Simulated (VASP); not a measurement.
Write the native input for VASP 6.6.1 that does the following.

```yaml
Task: single point
Functional: PBE
Potentials_or_basis: VASP PAW PBE potentials, release 64 (Ti_sv, Br)
Cutoff: 520 eV
k_mesh: 8 × 8 × 4
Occupations: fermi-dirac, width 0.1 eV
Spin: no spin polarisation
Dipole_correction: no
Further_INCAR_settings: ALGO = Fast; EDIFF = 1e-06; NBANDS = 20
```

The structure of TiBr2 lies in POSCAR:

```
TiBr2
1.0
    3.5203648120      0.0000000000      0.0000000000
   -1.7601824060      3.0487253578      0.0000000000
    0.0000000000      0.0000000000      7.6017685038
Ti Br
1 2
Direct
    0.0000000000      0.0000000000      0.0000000000
    0.3333333333      0.6666666667      0.2208572836
    0.6666666667      0.3333333333      0.7791427164
```

The input as run:

INCAR

```
  PREC = Accurate
  ENCUT = 520
  EDIFF = 1E-6
  ISMEAR = -1
  SIGMA = 0.1
  LREAL = F
  LASPH = T
  NELM = 100
  ALGO = Fast
  ISIF = 2
  LWAVE = F
  LCHARG = F
  GGA = PE
  NBANDS = 20
```

KPOINTS

```
Automatic mesh
0
Gamma
  8 8 4
```

Potentials or basis: VASP PAW PBE potentials, release 64 (Ti_sv, Br).

Run with:

```console
$ cat potpaw_PBE.64/Ti_sv/POTCAR potpaw_PBE.64/Br/POTCAR > POTCAR
$ mpirun -np 1 vasp_std > vasp.out
```

It gave:

| Item | Value |
| --- | --- |
| Pressure | 0.0 GPa |
| Largest force | 0.009 eV/Å |
| Band gap on the k mesh | zero (bands 13 and 14 overlap by 0.20 eV) |

Caveat: this functional lacks dispersion, which binds the layers, so the pressure and a relaxed spacing across them are unreliable; semilocal functionals often make such compounds metallic where correlation or magnetic order opens a gap, which also shifts bond lengths.

Run time: 89 s on 1 thread of Intel(R) Xeon(R) Platinum 8488C (Sapphire Rapids), on a shared host, peak memory 0.23 GiB.
